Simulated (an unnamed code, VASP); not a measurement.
# EuTiO3: VASP beside the unnamed code, part 3 of 3

One calculation is typed for both programs; each brings its own data sets and cutoff. How far apart do they land?  The cell comes out of the VASP series on this material, whose earlier steps may have relaxed, scaled or displaced it; both programs get it as it stands.

VASP 6.6.1 and the unnamed code.

So far: Set-up; the unnamed code: relaxation of cell and atoms, LDA, DFT+U; VASP: relaxation of cell and atoms, LDA, DFT+U.

**3. VASP: relaxation of cell and atoms, LDA, DFT+U (continued)**

Level of this step: LDA, DFT+U (Eu f 6 eV, Ti d 4 eV), spin-polarised from a ferromagnetic start; plane waves and PAW (Eu, Ti_sv, O) (VASP).

Numbers of over 12 decimals in the logs are rounded to 6 here.

Parts of OUTCAR (step 3):

```text
ion  position               nearest neighbor table
   1  0.000  0.000  0.000-   3 2.75   4 2.75   5 2.75   3 2.75   4 2.75   4 2.75   5 2.75   4 2.75
                             3 2.75   5 2.75   3 2.75   5 2.75
   2  0.500  0.500  0.500-   3 1.94   4 1.94   5 1.94   5 1.94   3 1.94   4 1.94
   3  0.500  0.000  0.500-   2 1.94   2 1.94   1 2.75   1 2.75   1 2.75   1 2.75
   4  0.000  0.500  0.500-   2 1.94   2 1.94   1 2.75   1 2.75   1 2.75   1 2.75
   5  0.500  0.500  0.000-   2 1.94   2 1.94   1 2.75   1 2.75   1 2.75   1 2.75

  LATTYP: Found a simple cubic cell.
 ALAT       =     3.8832407521

 Subroutine GETGRP returns: Found 48 space group operations
 (whereof 48 operations were pure point group operations)

The static configuration has the point symmetry O_h .

 Found     20 irreducible k-points:

   k-points           NKPTS =     20   k-points in BZ     NKDIM =     20   number of bands    NBANDS=     37

   dimension x,y,z NGX =    30 NGY =   30 NGZ =   30
   dimension x,y,z NGXF=    60 NGYF=   60 NGZF=   60

   ENCUT  =  520.0 eV  38.22 Ry    6.18 a.u.   7.22  7.22  7.22*2*pi/ulx,y,z

   NELECT =      47.0000    total number of electrons

 k-points in reciprocal lattice and weights: Automatic mesh
   0.00000000  0.00000000  0.00000000       0.005
   0.16666667  0.00000000  0.00000000       0.028
   0.33333333  0.00000000  0.00000000       0.028
   0.50000000  0.00000000  0.00000000       0.014
   0.16666667  0.16666667  0.00000000       0.056
   0.33333333  0.16666667  0.00000000       0.111
   0.50000000  0.16666667  0.00000000       0.056
   0.33333333  0.33333333  0.00000000       0.056
   0.50000000  0.33333333  0.00000000       0.056
[...]
0.50000000  0.50000000  0.33333333       0.028
   0.50000000  0.50000000  0.50000000       0.005

atom =   1  type =  1  l = 3

 onsite density matrix

spin component  1

  0.9797 -0.0000 -0.0029 -0.0000 -0.0000  0.0000 -0.0000
 -0.0000  0.9398 -0.0000 -0.0000  0.0000 -0.0000 -0.0000
 -0.0029 -0.0000  0.9812  0.0000  0.0000 -0.0000  0.0000
 -0.0000 -0.0000  0.0000  0.9774 -0.0000 -0.0000  0.0000
 -0.0000  0.0000  0.0000 -0.0000  0.9812 -0.0000  0.0029
  0.0000 -0.0000 -0.0000 -0.0000 -0.0000  0.9835 -0.0000
 -0.0000 -0.0000  0.0000  0.0000  0.0029 -0.0000  0.9797

spin component  2

  0.0024  0.0000 -0.0015  0.0000 -0.0000 -0.0000  0.0000
  0.0000  0.0015  0.0000  0.0000 -0.0000 -0.0000  0.0000
 -0.0015  0.0000  0.0032  0.0000 -0.0000 -0.0000  0.0000
  0.0000  0.0000  0.0000  0.0013 -0.0000  0.0000 -0.0000
 -0.0000 -0.0000 -0.0000 -0.0000  0.0032  0.0000  0.0015
 -0.0000 -0.0000 -0.0000  0.0000  0.0000  0.0043  0.0000
  0.0000  0.0000  0.0000 -0.0000  0.0015  0.0000  0.0024

 occupancies and eigenvectors

  o =  0.0013  v =  0.0000  0.0000  0.0000  0.0000  0.0000  0.0000  0.0000  0.0028  0.0000  0.0022 -1.0000  0.0010  0.0000 -0.0013      0.0000  0.0000  0.0000  0.0000  0.0000  0.0000  0.0000  0.0000  0.0000  0.0000  0.0000  0.0000  0.0000  0.0000
  o =  0.0013  v =  0.0000  0.0000  0.0000  0.0000  0.0000  0.0000  0.0000  0.7902 -0.0000  0.6121  0.0036  0.0180  0.0000 -0.0233      0.0000  0.0000  0.0000  0.0000  0.0000  0.0000  0.0000  0.0000  0.0000  0.0000  0.0000  0.0000  0.0000  0.0000
  o =  0.0013  v =  0.0000  0.0000  0.0000  0.0000  0.0000  0.0000  0.0000 -0.0233  0.0000 -0.0180  0.0015  0.6121  0.0000 -0.7902      0.0000  0.0000  0.0000  0.0000  0.0000  0.0000  0.0000  0.0000  0.0000  0.0000  0.0000  0.0000  0.0000  0.0000
  o =  0.0015  v =  0.0000  0.0000  0.0000  0.0000  0.0000  0.0000  0.0000 -0.0000 -1.0000 -0.0000 -0.0000  0.0000  0.0000 -0.0000      0.0000  0.0000  0.0000  0.0000  0.0000  0.0000  0.0000  0.0000  0.0000  0.0000  0.0000  0.0000  0.0000  0.0000
  o =  0.0043  v =  0.0000  0.0000  0.0000  0.0000  0.0000  0.0000  0.0000 -0.6121  0.0000  0.7902  0.0000  0.0250 -0.0007  0.0194      0.0000  0.0000  0.0000  0.0000  0.0000  0.0000  0.0000  0.0000  0.0000  0.0000  0.0000  0.0000  0.0000  0.0000
  o =  0.0043  v =  0.0000  0.0000  0.0000  0.0000  0.0000  0.0000  0.0000  0.0194  0.0000 -0.0250 -0.0000  0.7902 -0.0022  0.6121      0.0000  0.0000  0.0000  0.0000  0.0000  0.0000  0.0000  0.0000  0.0000  0.0000  0.0000  0.0000  0.0000  0.0000
  o =  0.0043  v =  0.0000  0.0000  0.0000  0.0000  0.0000  0.0000  0.0000  0.0004 -0.0000 -0.0005 -0.0000 -0.0018 -1.0000 -0.0014      0.0000  0.0000  0.0000  0.0000  0.0000  0.0000  0.0000  0.0000  0.0000  0.0000  0.0000  0.0000  0.0000  0.0000
[...]
o =  0.1048  v =  0.0000  0.0000  0.0000  0.0000  0.0000  0.0000 -0.9162  0.0000  0.4008  0.0000      0.0000  0.0000  0.0000  0.0000  0.0000  0.0000  0.0000  0.0000  0.0000  0.0000
  o =  0.1048  v =  0.0000  0.0000  0.0000  0.0000  0.0000  1.0000  0.0000  0.0000  0.0000  0.0000      0.0000  0.0000  0.0000  0.0000  0.0000  0.0000  0.0000  0.0000  0.0000  0.0000
  o =  0.1195  v =  0.0000  0.1083  0.0000 -0.9941  0.0000  0.0000  0.0000  0.0000  0.0000  0.0000      0.0000  0.0000  0.0000  0.0000  0.0000  0.0000  0.0000  0.0000  0.0000  0.0000
  o =  0.1195  v =  0.0000 -0.9941 -0.0000 -0.1083  0.0000  0.0000  0.0000  0.0000  0.0000  0.0000      0.0000  0.0000  0.0000  0.0000  0.0000  0.0000  0.0000  0.0000  0.0000  0.0000
  o =  0.1195  v =  1.0000  0.0000  0.0000  0.0000  0.0000  0.0000  0.0000  0.0000  0.0000  0.0000      0.0000  0.0000  0.0000  0.0000  0.0000  0.0000  0.0000  0.0000  0.0000  0.0000
  o =  0.2580  v =  0.0000  0.0000  0.0000  0.0000  0.0000  0.0000 -0.0000 -0.1474  0.0000 -0.9891      0.0000  0.0000  0.0000  0.0000  0.0000  0.0000  0.0000  0.0000  0.0000  0.0000
  o =  0.2580  v =  0.0000  0.0000  0.0000  0.0000  0.0000  0.0000  0.0000  0.9891 -0.0000 -0.1474      0.0000  0.0000  0.0000  0.0000  0.0000  0.0000  0.0000  0.0000  0.0000  0.0000
  o =  0.2599  v =  0.0000 -0.0000  0.0291 -0.0000 -0.9996  0.0000  0.0000  0.0000  0.0000  0.0000      0.0000  0.0000  0.0000  0.0000  0.0000  0.0000  0.0000  0.0000  0.0000  0.0000
  o =  0.2599  v =  0.0000 -0.0000  0.9996  0.0000  0.0291  0.0000  0.0000  0.0000  0.0000  0.0000      0.0000  0.0000  0.0000  0.0000  0.0000  0.0000  0.0000  0.0000  0.0000  0.0000

 average (electrostatic) potential at core
       1 -34.1397       2 -76.9236       3 -69.3625       4 -69.3625       5 -69.3625

 E-fermi :   5.8555

 spin component 1
 k-point     1 :       0.0000    0.0000    0.0000
  band No.  band energies     occupation
    ...
     23       5.5209      1.00000
     24       5.6088      1.00000
     25       5.6540      1.00000
     26       5.6540      1.00000
     27       5.6540      1.00000
     28       6.0869      0.00000
     29       6.0869      0.00000
     30       6.0869      0.00000
     31       8.2186      0.00000
     32       8.2186      0.00000
    ...

 k-point     2 :       0.1667    0.0000    0.0000
  band No.  band energies     occupation
    ...
     23       5.4948      1.00000
     24       5.5216      1.00000
     25       5.5361      1.00000
     26       5.5582      1.00000
     27       5.5582      1.00000
     28       6.2427      0.00000
     29       6.7217      0.00000
     30       6.7217      0.00000
     31       8.3879      0.00000
     32       8.7771      0.00000
    ...

 k-point     3 :       0.3333    0.0000    0.0000
  band No.  band energies     occupation
    ...
     23       5.4145      1.00000
     24       5.4235      1.00000
     25       5.4235      1.00000
     26       5.5348      1.00000
     27       5.5348      1.00000
     28       6.4982      0.00000
     29       7.7177      0.00000
     30       7.7177      0.00000
     31       8.4199      0.00000
     32       9.8903      0.00000
    ...

 k-point     4 :       0.5000    0.0000    0.0000
  band No.  band energies     occupation
    ...
     23       5.3752      1.00000
     24       5.3950      1.00000
     25       5.3950      1.00000
     26       5.5308      1.00000
     27       5.5308      1.00000
     28       6.6184      0.00000
     29       8.1816      0.00000
     30       8.1816      0.00000
     31       8.4258      0.00000
     32      10.4889      0.00000
    ...

 k-point     5 :       0.1667    0.1667    0.0000
  band No.  band energies     occupation
    ...
     23       5.4555      1.00000
     24       5.4829      1.00000
     25       5.4952      1.00000
     26       5.5476      1.00000
     27       5.6033      1.00000
     28       6.7248      0.00000
     29       6.8447      0.00000
     30       6.9670      0.00000
     31       8.7436      0.00000
     32       9.3042      0.00000
    ...

 k-point     6 :       0.3333    0.1667    0.0000
  band No.  band energies     occupation
    ...
     23       5.4169      1.00000
     24       5.4209      1.00000
     25       5.4920      1.00000
     26       5.5289      1.00000
     27       5.5381      1.00000
     28       6.9214      0.00000
     29       7.7213      0.00000
     30       7.7335      0.00000
     31       8.8717      0.00000
     32      10.2648      0.00000
    ...

  Total       -0.0010281     -0.0010281     -0.0010281     -0.0000000      0.0000000      0.0000000
  in kB       -0.0281351     -0.0281351     -0.0281351     -0.0000000      0.0000000      0.0000000
  external PRESSURE =      -0.0281351 kB  Pullay stress =       0.0000000 kB

  energy-cutoff  :      520.00
  volume of cell :       58.55
      direct lattice vectors                 reciprocal lattice vectors
     3.883015206  0.000000000 -0.000000000     0.257531827 -0.000000000  0.000000000
     0.000000000  3.883015206  0.000000000    -0.000000000  0.257531827 -0.000000000
    -0.000000000  0.000000000  3.883015206     0.000000000 -0.000000000  0.257531827

 POSITION                                       TOTAL-FORCE (eV/Angst)
 -----------------------------------------------------------------------------------
      0.00000      0.00000      0.00000        -0.000000      0.000000      0.000000
      1.94151      1.94151      1.94151         0.000000     -0.000000      0.000000
      1.94151      0.00000      1.94151        -0.000000     -0.000000      0.000000
      0.00000      1.94151      1.94151         0.000000     -0.000000      0.000000
      1.94151      1.94151      0.00000        -0.000000      0.000000      0.000000
 -----------------------------------------------------------------------------------
    total drift:                                0.000000      0.000000     -0.000000

  FREE ENERGIE OF THE ION-ELECTRON SYSTEM (eV)
  ---------------------------------------------------
  free  energy   TOTEN  =       -50.0638454970 eV

  energy  without entropy=      -50.0638454970  energy(sigma->0) =      -50.06384550

 reached required accuracy - stopping structural energy minimisation

 total charge
# of ion       s       p       d       f       tot
--------------------------------------------------
    1        2.012   5.732   0.247   6.832  14.823
    2        2.248   6.357   1.677   0.000  10.282
    3        1.551   3.488   0.000   0.000   5.039
    4        1.551   3.488   0.000   0.000   5.039
    5        1.551   3.488   0.000   0.000   5.039
--------------------------------------------------
tot          8.913  22.552   1.924   6.832  40.221

 magnetization (x)
# of ion       s       p       d       f       tot
--------------------------------------------------
    1       -0.012  -0.094   0.031   6.797   6.723
    2        0.000   0.001   0.048   0.000   0.048
    3       -0.001  -0.017   0.000   0.000  -0.018
    4       -0.001  -0.017   0.000   0.000  -0.018
    5       -0.001  -0.017   0.000   0.000  -0.018
--------------------------------------------------
tot         -0.013  -0.144   0.079   6.797   6.719

[... 6 further parts left out ...]
```

CONTCAR:

```
EuTiO3
   1.00000000000000
     3.8830152061201142    0.0000000000000000   -0.0000000000000000
     0.0000000000000000    3.8830152061201142    0.0000000000000000
    -0.0000000000000000    0.0000000000000000    3.8830152061201142
  Eu              Ti              O
     1     1     3
Direct
     0.0000000000000000    0.0000000000000000    0.0000000000000000
     0.5000000000000000    0.5000000000000000    0.5000000000000000
     0.5000000000000000    0.0000000000000000    0.5000000000000000
     0.0000000000000000    0.5000000000000000    0.5000000000000000
     0.5000000000000000    0.5000000000000000    0.0000000000000000
```

The cell holds one magnetic atom, so no antiferromagnetic order fits into it. The PAW data sets were made with PBE, a small mismatch for LDA. The run keeps the 48 symmetry operations of its start, so it cannot find a distortion of lower symmetry.

**4. Side by side**

Known differences besides the PAW data sets themselves: U acts on the PAW sphere in VASP and on atomic orbitals in the unnamed code, so only states and trends compare; the two LDA forms differ slightly; both relaxations stop at a tolerance, which leaves soft axes loose, and VASP keeps its plane-wave basis; the cutoff is 420 eV in the unnamed code and 520 eV in VASP; the unnamed code makes its cores anew for this functional, VASP keeps those of its PBE data sets; the unnamed code adds a Pulay correction to the stress that steers its cell, VASP none; site moments are counted in spheres of each program's own size. Total energies have different zeros and are not compared.

Compared:

```
                                         quantity  unnamed  VASP  difference
                                      volume (Å³)   57.61  58.55     -1.61 %
edge a after relaxation, in the typed setting (Å)   3.862  3.883     -0.54 %
                                total moment (μB)    7.00   7.00        0.00
                               moment on Eu1 (μB)    6.80   6.72       +0.08
```

The walks stopped with 0.00 GPa left in the unnamed code and 0.00 GPa in VASP; each walk ends within a tolerance, so the volume difference is uncertain by about these residues over the bulk modulus, most in soft cells.

**5. Summary of results**

| Property | Result |
| --- | --- |
| difference in moment on Eu1 (relaxation of cell and atoms, LDA, DFT+U) | 0.081 μB |
| difference in volume (relaxation of cell and atoms, LDA, DFT+U) | -1.6 % |

The difference in moment on Eu1 is 0.081 μB (relaxation of cell and atoms, LDA, DFT+U). Among the rows given in per cent, the largest difference of the relaxation of cell and atoms, LDA, DFT+U pair is in volume, -1.6 %. How closely two codes agree says nothing of how well the functional describes the real material.

Measured cost of the runs behind these results (cell relaxation, LDA+U, spin-polarised, EuTiO3, 5 atoms, k-mesh 6×6×6), on shared hosts:

| program | cutoff | hardware | wall time |
| --- | --- | --- | --- |
| VASP | 520 eV | 8 MPI ranks of Intel Xeon 6975P-C (Granite Rapids) | not given |
| unnamed code | 420 eV | 4 threads of Arm Neoverse V1 | 13 s |

[Lines on the potential files, build, host, timing and source positions are cut from VASP's logs without a mark.]

[Logs are printed without paths, hosts, clocks, repeated set-up lines and the standing remarks that a program may print on its own settings, such as how far it seeks lower states.]

[Hosts, paths, dates, database ids (printed as entryN), source tags and the programs' standing remarks are cut or masked in the printed files.]
